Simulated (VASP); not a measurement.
# Na15Cd4P8 (a cell with a defect) in VASP: notebook

Na15Cd4P8 (a cell with a defect) is run at these levels: PBE; tasks: single point.

Program: VASP 6.6.1. These are calculated values, not measurements. Logs are shortened: lines on timing, memory, paths and dates and some standing lists are left out, and cuts for length are marked.

### Step 1. The cell of the first run

The cell holds a defect, 27 atoms: a = 10.272 Å, b = 10.272 Å, c = 10.272 Å, α = 58.10°, β = 58.10°, γ = 58.10°.

### Step 2. Single point, PBE

INCAR

```
  ALGO = Normal
  EDIFF = 1E-6
  ENCUT = 400
  GGA = PE
  GGA_COMPAT = False
  ISIF = 2
  ISMEAR = -1
  LASPH = True
  LCHARG = False
  LREAL = False
  LWAVE = False
  NBANDS = 116
  NELECT = 194.0
  NELM = 120
  PREC = Accurate
  SIGMA = 0.05
```

KPOINTS

```
k-points
0
Gamma
  1 1 1
```

POSCAR

```
Na15Cd4P8
1.0
   -4.9874880000     -2.8795280000      8.5052410000
    4.9874880000     -2.8795280000      8.5052410000
    0.0000000000      5.7590550000      8.5052410000
Na Cd P
15 4 8
Direct
    0.7985317404      0.7814489925      0.8100632412
    0.6440095226      0.5634880256      0.5995294367
    0.2251025301      0.1927816503      0.2708793714
    0.4265586261      0.4288844462      0.4387824529
    0.2470741161      0.3143023480      0.8410059023
    0.1467849250      0.0196868748      0.6451336562
    0.9014151482      0.6298555975      0.1498573964
    0.9725165467      0.8953033283      0.4328556732
    0.3623333338      0.7486801280      0.3313207413
    0.7168092060      0.2050285260      0.7412427145
    0.8229151455      0.3013499808      0.9526307547
    0.8062231145      0.2724072938      0.3114654162
    0.5931516535      0.0702431272      0.1517026398
    0.2387362152      0.6643211991      0.7952483715
    0.4009711803      0.9478797643      0.9485677881
    0.0383406966     -0.0041255710      0.0265709239
    0.5208050339      0.5360231156     -0.0301670590
    0.5109494175     -0.0156683909      0.5643244567
    0.0194276946      0.5228073518      0.5123029731
    0.1075659822      0.1300823271      0.1078327887
    0.9419733331      0.9066449273      0.9386866495
    0.5892744361      0.6323422089      0.0934666077
    0.4601951077      0.3885157372      0.9150957304
    0.5910958527      0.1261924785      0.6197460927
    0.4426119213      0.8767984296      0.4572588817
    0.1403018457      0.6072703877      0.5880748106
    0.9629597870      0.3893243216      0.4361896101
```

Potentials or basis: VASP PAW PBE potentials, release 64 (Na_pv, Cd, P).

Command:

```console
$ cat potpaw_PBE.64/Na_pv/POTCAR potpaw_PBE.64/Cd/POTCAR potpaw_PBE.64/P/POTCAR > POTCAR
$ mpirun -np 1 vasp_gam > vasp.out
```

OUTCAR:

```text
EDIFF = 1E-6
   ENCUT = 400
   GGA = PE
   ISIF = 2
   ISMEAR = -1
   LASPH = True
   LREAL = False
   NELECT = 194.0
   NELM = 120
   PREC = Accurate

 ion  position               nearest neighbor table
   1  0.799  0.781  0.810-  22 2.76
   2  0.644  0.563  0.600-  27 2.81  25 2.82  23 2.87  17 3.21
   3  0.225  0.193  0.271-  27 2.69
   4  0.427  0.429  0.439-  26 2.62   9 2.66  24 2.76
   5  0.247  0.314  0.841-  20 2.53  26 2.88
   6  0.147  0.020  0.645-  21 2.65  25 2.68  18 3.23
   7  0.901  0.630  0.150-  21 2.60  27 2.79
   8  0.973  0.895  0.433-  26 2.61  19 3.27
   9  0.362  0.749  0.331-  22 2.64   4 2.66  26 2.71  25 2.86
  10  0.717  0.205  0.741-  23 2.65  24 2.79
  11  0.823  0.301  0.953-  16 2.69  17 2.73
  12  0.806  0.272  0.311-  20 2.77  24 2.87
  13  0.593  0.070  0.152-  25 2.78
  14  0.239  0.664  0.795-  23 2.68
  15  0.401  0.948  0.949-  20 2.71  22 2.79  16 3.18
  16  0.038  0.996  0.027-  21 2.33  20 2.45  11 2.69  15 3.18
  17  0.521  0.536  0.970-  23 2.29  22 2.47  11 2.73   2 3.21
  18  0.511  0.984  0.564-  24 2.40  25 2.42   6 3.23
  19  0.019  0.523  0.512-  27 2.30  26 2.40   8 3.27
  20  0.108  0.130  0.108-  16 2.45   5 2.53  15 2.71  12 2.77
  21  0.942  0.907  0.939-  16 2.33   7 2.60   6 2.65
  22  0.589  0.632  0.093-  17 2.47   9 2.64   1 2.76  15 2.79
  23  0.460  0.389  0.915-  17 2.29  10 2.65  14 2.68   2 2.87
  24  0.591  0.126  0.620-  18 2.40   4 2.76  10 2.79  12 2.87
  25  0.443  0.877  0.457-  18 2.42   6 2.68  13 2.78   2 2.82   9 2.86
  26  0.140  0.607  0.588-  19 2.40   8 2.61   4 2.62   9 2.71   5 2.88
  27  0.963  0.389  0.436-  19 2.30   3 2.69   7 2.79   2 2.81

  LATTYP: Found a trigonal (rhomboedric) cell.
 ALAT       =    10.2716036976
 COS(alpha) =     0.5284614003

  Lattice vectors:

 A1 = (  -4.9874880000,  -2.8795280000,   8.5052410000)
 A2 = (   4.9874880000,  -2.8795280000,   8.5052410000)
 A3 = (   0.0000000000,   5.7590550000,   8.5052410000)

Analysis of symmetry for initial positions (statically):
=====================================================================
 Subroutine PRICEL returns:
 Original cell was already a primitive cell.

 Routine SETGRP: Setting up the symmetry group for a
 trigonal (rhombohedral) supercell.

 Subroutine GETGRP returns: Found  1 space group operations
 (whereof  1 operations were pure point group operations)
 out of a pool of 12 trial point group operations.

The static configuration has the point symmetry C_1 .

Analysis of symmetry for dynamics (positions and initial velocities):
=====================================================================
 Subroutine PRICEL returns:
 Original cell was already a primitive cell.

 Routine SETGRP: Setting up the symmetry group for a
 trigonal (rhombohedral) supercell.

 Subroutine GETGRP returns: Found  1 space group operations
 (whereof  1 operations were pure point group operations)
 out of a pool of 12 trial point group operations.

The dynamic configuration has the point symmetry C_1 .

 Subroutine INISYM returns: Found  1 space group operations
 (whereof  1 operations are pure point group operations),
 and found     1 'primitive' translations

----------------------------------------------------------------------------------------

                                     Primitive cell

  volume of cell :     732.8937

  direct lattice vectors                    reciprocal lattice vectors
    -4.987488000 -2.879528000  8.505241000    -0.100250868 -0.057879863  0.039191519
     4.987488000 -2.879528000  8.505241000     0.100250868 -0.057879863  0.039191519
     0.000000000  5.759055000  8.505241000     0.000000000  0.115759726  0.039191526

  length of vectors
    10.271603698 10.271603698 10.271603524     0.122214116  0.122214116  0.122214115

  position of ions in fractional coordinates (direct lattice)
     0.798531740  0.781448993  0.810063241
     0.644009523  0.563488026  0.599529437
     0.225102530  0.192781650  0.270879371
     0.426558626  0.428884446  0.438782453
     0.247074116  0.314302348  0.841005902
     0.146784925  0.019686875  0.645133656
[... 19 lines left out ...]
     0.140301846  0.607270388  0.588074811
     0.962959787  0.389324322  0.436189610

  ion indices of the primitive-cell ions
   primitive index   ion index
                 1           1
                 2           2
                 3           3
                 4           4
                 5           5
                 6           6
[... 19 lines left out ...]
                26          26
                27          27

----------------------------------------------------------------------------------------

 KPOINTS: k-points

Automatic generation of k-mesh.
 Grid dimensions read from file:
 generate k-points for:    1    1    1

 Generating k-lattice:

  Cartesian coordinates                     Fractional coordinates (reciprocal lattice)
    -0.100250868 -0.057879863  0.039191519     1.000000000  0.000000000  0.000000000
     0.100250868 -0.057879863  0.039191519     0.000000000  1.000000000  0.000000000
     0.000000000  0.115759726  0.039191526     0.000000000  0.000000000  1.000000000

  Length of vectors
     0.122214116  0.122214116  0.122214115

  Shift w.r.t. Gamma in fractional coordinates (k-lattice)
     0.000000000  0.000000000  0.000000000

 Subroutine IBZKPT returns following result:
 ===========================================

 Found      1 irreducible k-points:

 Following reciprocal coordinates:
            Coordinates               Weight
  0.000000  0.000000  0.000000      1.000000
   k-points           NKPTS =      1   k-points in BZ     NKDIM =      1   number of bands    NBANDS=    116
   number of dos      NEDOS =    301   number of ions     NIONS =     27
   total plane-waves  NPLWV = 343000
   dimension x,y,z NGX =    70 NGY =   70 NGZ =   70
   dimension x,y,z NGXF=   140 NGYF=  140 NGZF=  140
   ions per type =              15   4   8
   NGX,Y,Z   is equivalent  to a cutoff of  11.33, 11.33, 11.33 a.u.
   NGXF,Y,Z  is equivalent  to a cutoff of  22.66, 22.66, 22.66 a.u.
 SYSTEM =  unknown system
   PREC   = accura    normal or accurate (medium, high low for compatibility)
   ISTART =      0    job   : 0-new  1-cont  2-samecut
   ICHARG =      2    charge: 1-file 2-atom 10-const
   ISPIN  =      1    spin polarized calculation?
   LNONCOLLINEAR =      F non collinear calculations
   LSORBIT =      F    spin-orbit coupling
   LASPH  =      T    aspherical Exc in radial PAW
   ENCUT  =  400.0 eV  29.40 Ry    5.42 a.u.  16.75 16.75 16.75*2*pi/ulx,y,z
   NELM   =    120;   NELMIN=  2; NELMDL= -5     # of ELM steps
   EDIFF  = 0.1E-05   stopping-criterion for ELM
   LREAL  =      F    real-space projection
   EDIFFG = 0.1E-04   stopping-criterion for IOM
   NSW    =      0    number of steps for IOM
   IBRION =     -1    ionic relax: 0-MD 1-quasi-New 2-CG
   NFREE  =      0    steps in history (QN), initial steepest desc. (CG)
   ISIF   =      2    stress and relaxation
   ISYM   =      2    0-nonsym 1-usesym 2-fastsym
   POTIM  = 0.5000    time-step for ionic-motion
   TEBEG  =    0.0;   TEEND  =   0.0 temperature during run
   PSTRESS=    0.0 pullay stress
   NELECT =     194.0000    total number of electrons
   NUPDOWN=      -1.0000    fix difference up-down
   EMIN   =  10.00;   EMAX   =-10.00  energy-range for DOS
   EFERMI =   0.00;   METHOD = LEGACY
   ISMEAR =    -1;   SIGMA  =   0.05  broadening in eV -4-tet -1-fermi 0-gaus
   EFERMI_NEDOS =   21; number of points for ismear=-14 and -15
   IALGO  =     38    algorithm
   IMIX   =      4    mixing-type and parameters
     AMIX     =   0.40;   BMIX     =  1.00
     AMIX_MAG =   1.60;   BMIX_MAG =  1.00
  volume/ion in A,a.u.               =      27.14       183.18
  Fermi-wavevector in a.u.,A,eV,Ry     =   1.051143  1.986372 15.033095  1.104901
  Thomas-Fermi vector in A             =   2.186174
   LORBIT       =      0    0 simple, 1 ext, 2 COOP (PROOUT), +10 PAW based schemes
   GGA     = PE    functional components
   LHFCALC =     F    Hartree Fock is set to
   AEXX    =    0.0000 exact exchange contribution
   IVDW    =     0    specifies the selected vdW correction
   LEPSILON=     F    determine dielectric tensor
   LRPA    =     F    only Hartree local field effects (RPA)
 non-spin polarized calculation
  energy-cutoff  :      400.00
  volume of cell :      732.89
 maximum number of plane-waves:      6668
 NGX is ok and might be reduce to    70
   NGX = 33   NGY = 33   NGZ = 33

 number of electron     194.0000001 magnetization

 Free energy of the ion-electron system (eV)
  ---------------------------------------------------
  ext. energy  EPLUGINS =         0.00000000
  ---------------------------------------------------
  free energy    TOTEN  =       -68.10760842 eV

  energy without entropy =      -68.10483937  energy(sigma->0) =      -68.10622390

 E-fermi :   1.3765     XC(G=0):  -7.7155

 val. band max:        1.0450222910   @ k =   0.0000   0.0000   0.0000
 cond. band min:       1.6922697639   @ k =   0.0000   0.0000   0.0000
 fundamental gap:      0.6472474730
 Fermi energy:         1.3764774953

 k-point     1 :       0.0000    0.0000    0.0000
  band No.  band energies     occupation
      1     -23.9832      2.00000
      2     -23.9714      2.00000
      3     -23.9118      2.00000
      4     -23.1129      2.00000
      5     -23.0468      2.00000
      6     -23.0402      2.00000
[... 101 lines left out ...]
    108       4.4301      0.00000
    109       4.5080      0.00000
 [bands above 109 left out]

------------------------ aborting loop because EDIFF is reached ----------------------------------------

  FORCE on cell =-STRESS in cart. coord.  units (eV):
  Direction    XX          YY          ZZ          XY          YZ          ZX
  --------------------------------------------------------------------------------------
  -------------------------------------------------------------------------------------
  Total       19.6968660     17.2101320      7.3533842      0.3534071     -1.7947746      3.2089282
  in kB       43.0592755     37.6230318     16.0752170      0.7725825     -3.9235528      7.0150310
  external PRESSURE =      32.2525081 kB  Pullay stress =       0.0000000 kB

 VOLUME and BASIS-vectors are now :
 -----------------------------------------------------------------------------
  energy-cutoff  :      400.00
  volume of cell :      732.89
      direct lattice vectors                 reciprocal lattice vectors
    -4.987488000 -2.879528000  8.505241000    -0.100250868 -0.057879863  0.039191519
     4.987488000 -2.879528000  8.505241000     0.100250868 -0.057879863  0.039191519
     0.000000000  5.759055000  8.505241000     0.000000000  0.115759726  0.039191526

 POSITION                                       TOTAL-FORCE (eV/Angst)
 -----------------------------------------------------------------------------------
     -0.08520      0.11560     20.32790        -0.132664     -0.178782      0.093894
     -0.40160     -0.02430     15.36920         0.228838     -0.308060     -0.098787
     -0.16120      0.35670      5.85810        -0.010352     -0.330889     -0.097981
      0.01160      0.06370     11.00770        -0.547447     -0.135779     -0.522041
      0.33530      3.22690     11.92760         0.118230     -1.054721      0.257026
     -0.63390      3.23600      6.90290         0.745001     -0.384836      0.086773
[... 19 lines left out ...]
      2.32900      1.23410     11.36000         0.417148      0.901957      0.581913
     -2.86100     -1.38190     15.21140        -0.040136      0.617023     -1.434660
 -----------------------------------------------------------------------------------
    total drift:                               -0.000422     -0.000139     -0.000124

  FREE ENERGIE OF THE ION-ELECTRON SYSTEM (eV)
  ---------------------------------------------------
  free  energy   TOTEN  =       -68.1076084188 eV

  energy  without entropy=      -68.1048393732  energy(sigma->0) =      -68.10622390
```

Wall time 3.8 min (1 thread of Intel Xeon 8481C, shared host); peak memory 0.64 GiB.

What came out:

* Free energy: -68.1076 eV
* Largest force: 1.947 eV/Å

Forces on the atoms (eV/Å):
```
Na  -0.133 -0.179  0.094
Na   0.229 -0.308 -0.099
Na  -0.010 -0.331 -0.098
Na  -0.547 -0.136 -0.522
Na   0.118 -1.055  0.257
Na   0.745 -0.385  0.087
Na  -0.058  0.648 -0.109
Na   0.615 -0.391 -0.070
Na   0.682 -0.235  0.583
Na  -0.679 -0.243 -0.108
Na   0.122 -0.524  0.370
Na   0.289 -0.165  0.335
Na  -0.389 -0.201 -0.081
Na   0.250 -0.269 -0.192
Na  -0.412 -0.248  0.021
Cd  -0.746  0.404  0.695
Cd   0.986  0.540  1.590
Cd  -0.068 -0.390 -0.124
Cd  -0.271 -0.019  0.854
P    0.089  1.275 -0.355
P    0.726 -0.126 -0.756
P   -0.935 -0.001 -0.378
P   -0.458  0.577 -1.076
P   -0.584  0.236  0.088
P    0.063  0.005 -0.154
P    0.417  0.902  0.582
P   -0.040  0.617 -1.435
```

Caveat: the k points lie up to 0.77 Å⁻¹ apart; the cell carries a net charge on a neutralising background, which shifts energy and pressure; the cell is charged against a uniform background, so pressure and absolute levels hang on convention; the atoms stand as in a frame of molecular dynamics.

### Step 3. Single point, PBE

INCAR

```
PREC = Accurate
ENCUT = 400
EDIFF = 1E-6
ISMEAR = -1
SIGMA = 0.05
LREAL = F
LASPH = T
NELM = 120
ALGO = Normal
ISIF = 2
LWAVE = F
LCHARG = T
GGA = PE
LELF = T
LVHAR = T
NELECT = 194.0
NBANDS = 116
GGA_COMPAT = F
```

KPOINTS

```
regular mesh
0
Gamma
  1 1 1
```

POSCAR

```
Na15Cd4P8
1.0
   -4.9874880000     -2.8795280000      8.5052410000
    4.9874880000     -2.8795280000      8.5052410000
    0.0000000000      5.7590550000      8.5052410000
Na Cd P
15 4 8
Direct
    0.8496925712      0.7663439997      0.8141826315
    0.5930642785      0.6145580646      0.5991577352
    0.1611978162      0.3059199689      0.2119928950
    0.3906141434      0.4155966596      0.4175522861
    0.2706262961      0.2978343817      0.8222700493
    0.0820346884      0.0959094085      0.6029626405
    0.7420757581      0.7161709339      0.1971091057
    0.8933953835      0.9225282857      0.4557697489
    0.2947386671      0.8259078649      0.2952451517
    0.6981083132      0.2265683315      0.7251766634
    0.8711503887      0.3994700558      0.9476706069
    0.7357964200      0.3556852298      0.3400474509
    0.5391403366      0.1073397989      0.1342855124
    0.1898813040      0.7278274604      0.7254780659
    0.4724215454      0.9211644797      0.9066192248
    0.0279999002      0.0004108614      0.0120348883
    0.5187550365      0.5306648395     -0.0440985688
    0.5166881982      0.0016393399      0.5190328377
   -0.0115511987      0.5146054557      0.5031135870
    0.1011132229      0.1098951989      0.1112516999
    0.9122606739      0.9073884817      0.9224483346
    0.5886757136      0.6008261188      0.1031599511
    0.4104861575      0.4247618811      0.8880658570
    0.5728202293      0.1251800546      0.6196696093
    0.4012577785      0.9111938425      0.4291921490
    0.0740518958      0.5949955051      0.6192406088
    0.8938694082      0.4222091255      0.4120441614
```

Potentials or basis: VASP PAW PBE potentials, release 64 (Na_pv, Cd, P).

Command:

```console
$ cat potpaw_PBE.64/Na_pv/POTCAR potpaw_PBE.64/Cd/POTCAR potpaw_PBE.64/P/POTCAR > POTCAR
$ mpirun -np 1 vasp_gam > vasp.out
```

Wall time 2.6 min (1 thread of Intel Xeon 8481C, shared host); peak memory 0.64 GiB.

Results (log left out):

```yaml
Free_energy: -69.5692 eV
Largest_force: 1.113 eV/Å
```

Forces on the atoms (eV/Å):
```
Na   0.504  0.506 -0.155
Na  -0.057 -0.177 -0.271
Na  -0.563 -0.792 -0.340
Na   0.256 -0.011 -0.070
Na   0.153 -0.270  0.042
Na   0.109 -0.073  0.117
Na   0.013  0.123  0.104
Na   0.058 -0.472 -0.042
Na  -0.110  0.103 -0.218
Na  -0.287  0.068  0.117
Na  -0.460 -0.230  0.093
Na  -0.420 -0.010 -0.566
Na  -0.168 -0.668  0.029
Na  -0.554  0.109  0.204
Na   0.242  0.756 -0.182
Cd  -0.007  0.129 -0.954
Cd   0.268  0.797  0.256
Cd   0.332  0.121 -0.785
Cd   0.083  0.006  0.328
P    0.010  0.353  0.206
P    0.615 -0.337  0.864
P    0.191 -0.009  0.022
P   -0.099  0.308  0.158
P   -0.214 -0.805 -0.016
P    0.089  0.001  0.691
P   -0.363 -0.377  0.036
P    0.377  0.851  0.331
```

Levels at points of the mesh, in eV from the Fermi level:
| k point | band 94 | band 95 | band 96 | band 97 | band 98 | band 99 | band 100 | band 101 |
| --- | --- | --- | --- | --- | --- | --- | --- | --- |
| (0.00, 0.00, 0.00) | -0.61 | -0.48 | -0.42 | -0.27 | 0.27 | 1.02 | 1.24 | 1.44 |

Caveat: the k points lie up to 0.77 Å⁻¹ apart; the cell carries a net charge on a neutralising background, which shifts energy and pressure; the cell is charged against a uniform background, so pressure and absolute levels hang on convention.
